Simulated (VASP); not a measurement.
Write the native input for VASP 6.6.1 that does the following.

| Property | Result |
| --- | --- |
| Task | relaxation of cell and atoms |
| Functional | PBEsol |
| Potentials or basis | VASP PAW PBE potentials, release 64 (Zr_sv, Ge_d, Se) |
| Cutoff | 600 eV |
| k mesh | 10 × 10 × 6 |
| Occupations | methfessel-paxton, width 0.1 eV |
| Spin | no spin polarisation |
| Further INCAR settings | ALGO = Normal; EDIFF = 1e-07; IBRION = 2; EDIFFG = -0.005; NSW = 90; ISIF = 3 |

The structure of ZrGeSe lies in POSCAR:

```
ZrGeSe                                  
1.0
    3.6823955777     -0.0000000000     -0.0000000000
    0.0000000000      3.6823955777      0.0000000000
    0.0000000000      0.0000000000      8.2735010784
  Zr              Ge              Se            
     2     2     2
Direct
     0.0000000000000000    0.5000000000000000    0.2629580504734176
     0.5000000000000000    0.0000000000000000    0.7370419495265826
     0.0000000000000000    0.0000000000000000    1.0000000000000000
     0.5000000000000000    0.5000000000000000    1.0000000000000000
     0.0000000000000000    0.5000000000000000    0.6199767510847670
     0.5000000000000000    0.0000000000000000    0.3800232489152331
```

The input as run:

INCAR

```
PREC = Accurate ; ENCUT = 600
EDIFF = 1E-7 ; ISMEAR = 1
SIGMA = 0.1 ; LREAL = False
LASPH = True ; NELM = 80
ALGO = Normal ; ISIF = 3
LWAVE = False ; LCHARG = False
GGA = PS ; IBRION = 2
NSW = 90 ; EDIFFG = -0.005
KPAR = 4
```

KPOINTS

```
regular mesh
0
Gamma
  10 10 6
```

Potentials or basis: VASP PAW PBE potentials, release 64 (Zr_sv, Ge_d, Se).

Run with:

```sh
$ cat potpaw_PBE.64/Zr_sv/POTCAR potpaw_PBE.64/Ge_d/POTCAR potpaw_PBE.64/Se/POTCAR > POTCAR
$ mpirun -np 4 vasp_std > vasp.out
```

Results of the run:

The pressure after relaxing is 0.0 GPa and the band gap on the k mesh is none (metal or under the smearing width).

Caveat: the relaxation stopped at its first step, so nothing moved; the PAW data sets were made with another functional, which shifts forces and pressure a little.

Wall time 2.1 min on 4 MPI ranks on Intel(R) Xeon(R) 6975P-C (Granite Rapids), with other jobs on the host, peak memory 0.53 GiB a rank.
